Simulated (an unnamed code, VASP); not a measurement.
# AlAs in two plane-wave programs, part 2 of 2

Aim: how closely do two programs agree when they are given the same cell, functional and k mesh? The cell is taken from a series of runs on this material, whose earlier steps may have relaxed, scaled, displaced or heated it; both programs get it as it stands.

VASP 6.6.1 and the unnamed code.

So far: Set-up; VASP: zone-centre phonons, PBE.

## 3. The unnamed code: zone-centre phonons, PBE

Level of this step: the unnamed code beside VASP: Kohn-Sham DFT, plane waves, PBE (unnamed code).

The unnamed code runs on its PAW soft_1 files.

The same cell, functional and mesh now go to the unnamed code, which takes its cutoff from its data sets.

The input, input.yaml:

```yaml
crystal:
  lattice:
    - [-0.0293627844, 2.8361016798, 2.8900842419]
    - [2.8361016798, -0.0293627844, 2.8900842419]
    - [2.8067388955, 2.8067388955, 0.0]
  atoms:
    - { symbol: Al, position: [0.0014630834, 0.0014630834, -0.0014630834] }
    - { symbol: As, position: [0.7485369166, 0.7485369166, 0.7514630834] }
kpoints:
  mp_grid: { grid: [12, 12, 12] }
hamiltonian:
  xc: pbe
  pseudopotentials: { kind: paw, paw: { folder: soft_1 } }
scf:
  occupations: { method: fixed }
output:
  eigenvalues: true
phonons:
  method: dfpt
```

Started as:

```
dft run input.yaml --threads 4 --pin off --max-ram 10240MiB --backend cpu --events-out ev --progress --plain --runs-dir out
```

Numbers of over 12 decimals in the logs are rounded to 6 here.

What it wrote:

```text
zone centre: on kpoints.mp_grid the ground state, and the responses unless they are solved on pairs of k-points, stand on 476 of the mesh's 1728 k-points, reduced under 2 symmetry operations, with k and −k counted as one. Each operation leaves every solved displacement unchanged or reverses it
Engine: dft, aarch64-unknown-linux-gnu
Pseudopotentials: kind: paw
Pseudopotential: Al, paw, valence charge 3, recommended cutoff 420 eV (normal), soft_1/Al.paw
Pseudopotential: As, paw, valence charge 15, recommended cutoff 420 eV (normal), soft_1/As.paw
Functional definition: PBE
  parameter kappa = 0.804
  parameter beta = 0.066725
  exchange = pbe_x(kappa = kappa, mu = beta*pi^2/3)
  correlation = pbe_c(beta = beta)
Crystal: 2 atoms, lattice volume = 46.488 Å³
Basis set: ecut = 420 eV, 909 PW (Γ), exchange–correlation on 60×60×60 points (8 copies of the dense FFT grid, shifted against one another)
Bands: 13, of which v1, the nominal top of the filled ones, is band 9 counted from 1 (8 counted from 0)
Symmetry: 4 space group operations
k-points: 476 of 1728 (irreducible under 2 space group operations, time reversal used)
Non-local potential: Al, projectors of the file, l = 0: 2, l = 1: 2, l = 2: 1
Non-local potential: As, projectors of the file, l = 0: 2, l = 1: 2, l = 2: 3, l = 3: 1
PAW form: soft (Blöchl's): semilocal exchange-correlation on the pseudo side does not see the compensation charge
PAW one-centre angular grid: Al, 110 points (default); XC on 64 Gauss nodes
PAW one-centre angular grid: As, 590 points (default); XC on 64 Gauss nodes
Initial density: superposition of atomic densities (chi_scale 0.1, normalization cell, long waves kept (reshape's long-wave potential 0.00 eV rms))
Initial wavefunctions: pseudopotential atomic-orbital guess
Functional: x = pbe(κ = 0.804, μ = 0.219515), c = pbe(β = 0.066725)
SCF iter   1: F=—  HF=-5394.740625 eV  |F-HF|=—  |Δ(HF+E_count)|=         —  Δρ=3.55e-2  dr2=6.63e-1  ethr=3.10e-3  ⟨swp⟩=4.6  Hψ=31826  notcnv=0  defer=834
preconditioner: auto → none  [insulator: Δε(μ)=1.710 eV  Ē_g=9.963 eV  n_scr=14 (ndim 8)  ℏωp=15.4 eV  f_vac=0.000  ε∞_Penn≈3.4]
SCF iter   2: F=—  HF=-5394.628655 eV  |F-HF|=—  |Δ(HF+E_count)|=   1.12e-1  Δρ=1.63e-2  dr2=9.23e-2  ethr=3.10e-3  ⟨swp⟩=2.1  Hψ=11173  notcnv=0  defer=887
SCF iter   3: F=—  HF=-5394.620635 eV  |F-HF|=—  |Δ(HF+E_count)|=   8.02e-3  Δρ=4.24e-3  dr2=9.71e-3  ethr=5.13e-4  ⟨swp⟩=3.0  Hψ=11475  notcnv=0  defer=900
SCF iter   4: F=—  HF=-5394.617949 eV  |F-HF|=—  |Δ(HF+E_count)|=   2.69e-3  Δρ=7.90e-4  dr2=1.53e-4  ethr=5.39e-5  ⟨swp⟩=2.0  Hψ=11427  notcnv=0  defer=952
SCF iter   5: F=—  HF=-5394.617996 eV  |F-HF|=—  |Δ(HF+E_count)|=   4.72e-5  Δρ=1.99e-4  dr2=7.35e-6  ethr=8.49e-7  ⟨swp⟩=2.2  Hψ=8473  notcnv=0  defer=952
SCF iter   6: F=—  HF=-5394.618003 eV  |F-HF|=—  |Δ(HF+E_count)|=   6.67e-6  Δρ=2.25e-5  dr2=1.22e-7  ethr=4.08e-8  ⟨swp⟩=2.0  Hψ=7633  notcnv=0
SCF iter   7: F=—  HF=-5394.618003 eV  |F-HF|=—  |Δ(HF+E_count)|=   2.73e-7  Δρ=1.72e-6  dr2=1.60e-9  ethr=6.80e-10  ⟨swp⟩=2.0  Hψ=10472  notcnv=0
SCF iter   8: F=—  HF=-5394.618003 eV  |F-HF|=—  |Δ(HF+E_count)|=   1.70e-9  Δρ=4.59e-7  dr2=1.38e-10  ethr=1.00e-12  ⟨swp⟩=8.2  Hψ=38137  notcnv=0
SCF iter   9: F=-5394.618003 eV  HF=-5394.618003 eV  |F-HF|=3.64e-12  |Δ(HF+E_count)|=  2.09e-11  Δρ=9.81e-8  dr2=5.68e-12  ethr=1.00e-12  ⟨swp⟩=6.0  Hψ=26133  notcnv=0
SCF 1 converged in 9 iterations: F = -5394.618003 eV  dr2 = 5.68e-12
  greatest PAW one-centre occupation: 0.999 electrons in one spin orbital (limit 2), on the As atom at site 1 (counted from 0), in its partial waves of l = 2
DFPT response loops at Γ: preconditioner auto → none (the input reference at scf.mixing.eps_inf says where Resta's filter doesn't serve); β = 0.50; Broyden in place of MSR1
SCF converged after 9 iterations
Free energy (F): -5394.618003 eV
Harris-Foulkes:  -5394.618003 eV  (|F-HF|=3.64e-12)
Internal energy: -5394.618003 eV  (E = F + TS)
E sigma→0 (E₀):  -5394.618003 eV
Fermi energy:    5.968356 eV
--- Per-component energies (eV) ---
  E_band       = -275.277618
  E_kinetic    = 120.244668
  E_local      = -2399.061904  (includes V_loc(G=0)·N_el)
  E_nonlocal   = -383.233498
  E_hartree    = 1302.784379
  E_xc         = -108.025579
  E_vxc        = -102.829498  (∫ρ·V_xc dr)
  E_paw        = -2482.970972  (= ΣΔE_a)
  E_vpaw       = -115.966250  (= ΣTr[D̂ρ^β])
  E_aug_tail   = -0.000008  (compensation charges beyond the density's cutoff)
  E_ewald      = -1444.355090
  E_smearing   = -0.000000  (= −TS)
  E_closure    = -0.000000  (closes the sum)
  Σ components = -5394.618003   (vs F -5394.618003, Δ=0.00e0)
--- Band table (eV; the first three rows and the last of 476) ---
  k-point 0: bands = [... 5 lower, -5.8769, 5.7824, 5.7948, 5.9684, 7.6929, 9.9851, 10.1456, 10.2187]
  k-point 1: bands = [... 5 lower, -5.8094, 5.1126, 5.7245, 5.7698, 8.2118, 10.1247, 10.2633, 10.3451]
  k-point 2: bands = [... 5 lower, -5.6131, 3.8260, 5.5533, 5.5622, 8.4810, 10.4411, 10.5423, 11.0499]
  k-point 475: bands = [... 5 lower, -4.0330, 0.4363, 3.7038, 3.9435, 7.3720, 8.2914, 15.9689, 16.0344]
--- Phonons (Γ-DFPT): 4 representative perturbations + reference, on 476 of 1728 k-points (Σ response iterations 14) ---
  k mesh reduced under 2 symmetry operations, with k and −k counted as one. Each operation leaves every solved displacement unchanged or reverses it
  ASR residual: 4.038e-5 → 0.000e0 eV/Å²; symmetrization residual: 1.684e-6 eV/Å²
  ASR residual per site (eV/Å²): 8.77e-6 4.04e-5
  Γ frequencies (cm⁻¹): 0.00 0.00 0.00 346.36 350.66 350.92
  non-analytic LO–TO correction: not included (Born effective charges unavailable; polar crystals: no LO–TO splitting at Γ)
```

Run time: 31 s. Hardware: 4 threads of Arm Neoverse V2, shared host; peak memory 1 GiB.

In the SCF lines HF is the Harris–Foulkes energy and dr2 the Hartree energy of the density residual, in eV; the loop may stop once dr2 is under the threshold and the program's other checks hold. Hψ counts applications of the Hamiltonian.

## 4. Differences

Known differences besides the potentials themselves: fixed occupations in the unnamed code, narrow Gaussian smearing in VASP; the data sets hold 18 valence electrons in the unnamed code (on its PAW soft_1 files) and 8 in VASP; the cutoff is 420 eV in the unnamed code and 500 eV in VASP. Total energies have different zeros and are not compared.

The two programs side by side:

| quantity | unnamed code | VASP | difference |
| --- | --- | --- | --- |
| optical mode 1 (cm⁻¹) | 346.4 | 347.8 | -0.42 % |
| optical mode 2 (cm⁻¹) | 350.7 | 352.1 | -0.41 % |
| optical mode 3 (cm⁻¹) | 350.9 | 352.3 | -0.40 % |

Modes are paired by rising frequency, not by their patterns, so a pair may set unlike modes beside each other; they are those without the splitting of longitudinal modes.

## 5. What came out

| Quantity | Value |
| --- | --- |
| r.m.s. difference of the optical zone-centre modes, each program's sorted by frequency (zone-centre phonons, PBE) | 1.4 cm⁻¹ |

In words: The r.m.s. difference of the optical zone-centre modes, each program's sorted by frequency is 1.4 cm⁻¹ (zone-centre phonons, PBE). The data sets hold unlike numbers of valence electrons (18 in the unnamed code and 8 in VASP), so part of the differences may come from the potentials. How closely two codes agree says nothing of how well the functional describes the real material.

[Lines on the potential files, build, host, timing and source positions are cut from VASP's logs without a mark.]

[Logs are printed without paths, hosts, clocks, repeated set-up lines and the standing remarks that a program may print on its own settings, such as how far it seeks lower states.]

[Hosts, paths, dates, database ids (printed as entryN), source tags and the programs' standing remarks are cut or masked in the printed files.]

[VASP runs that did not converge can be left out without a line of their own.]
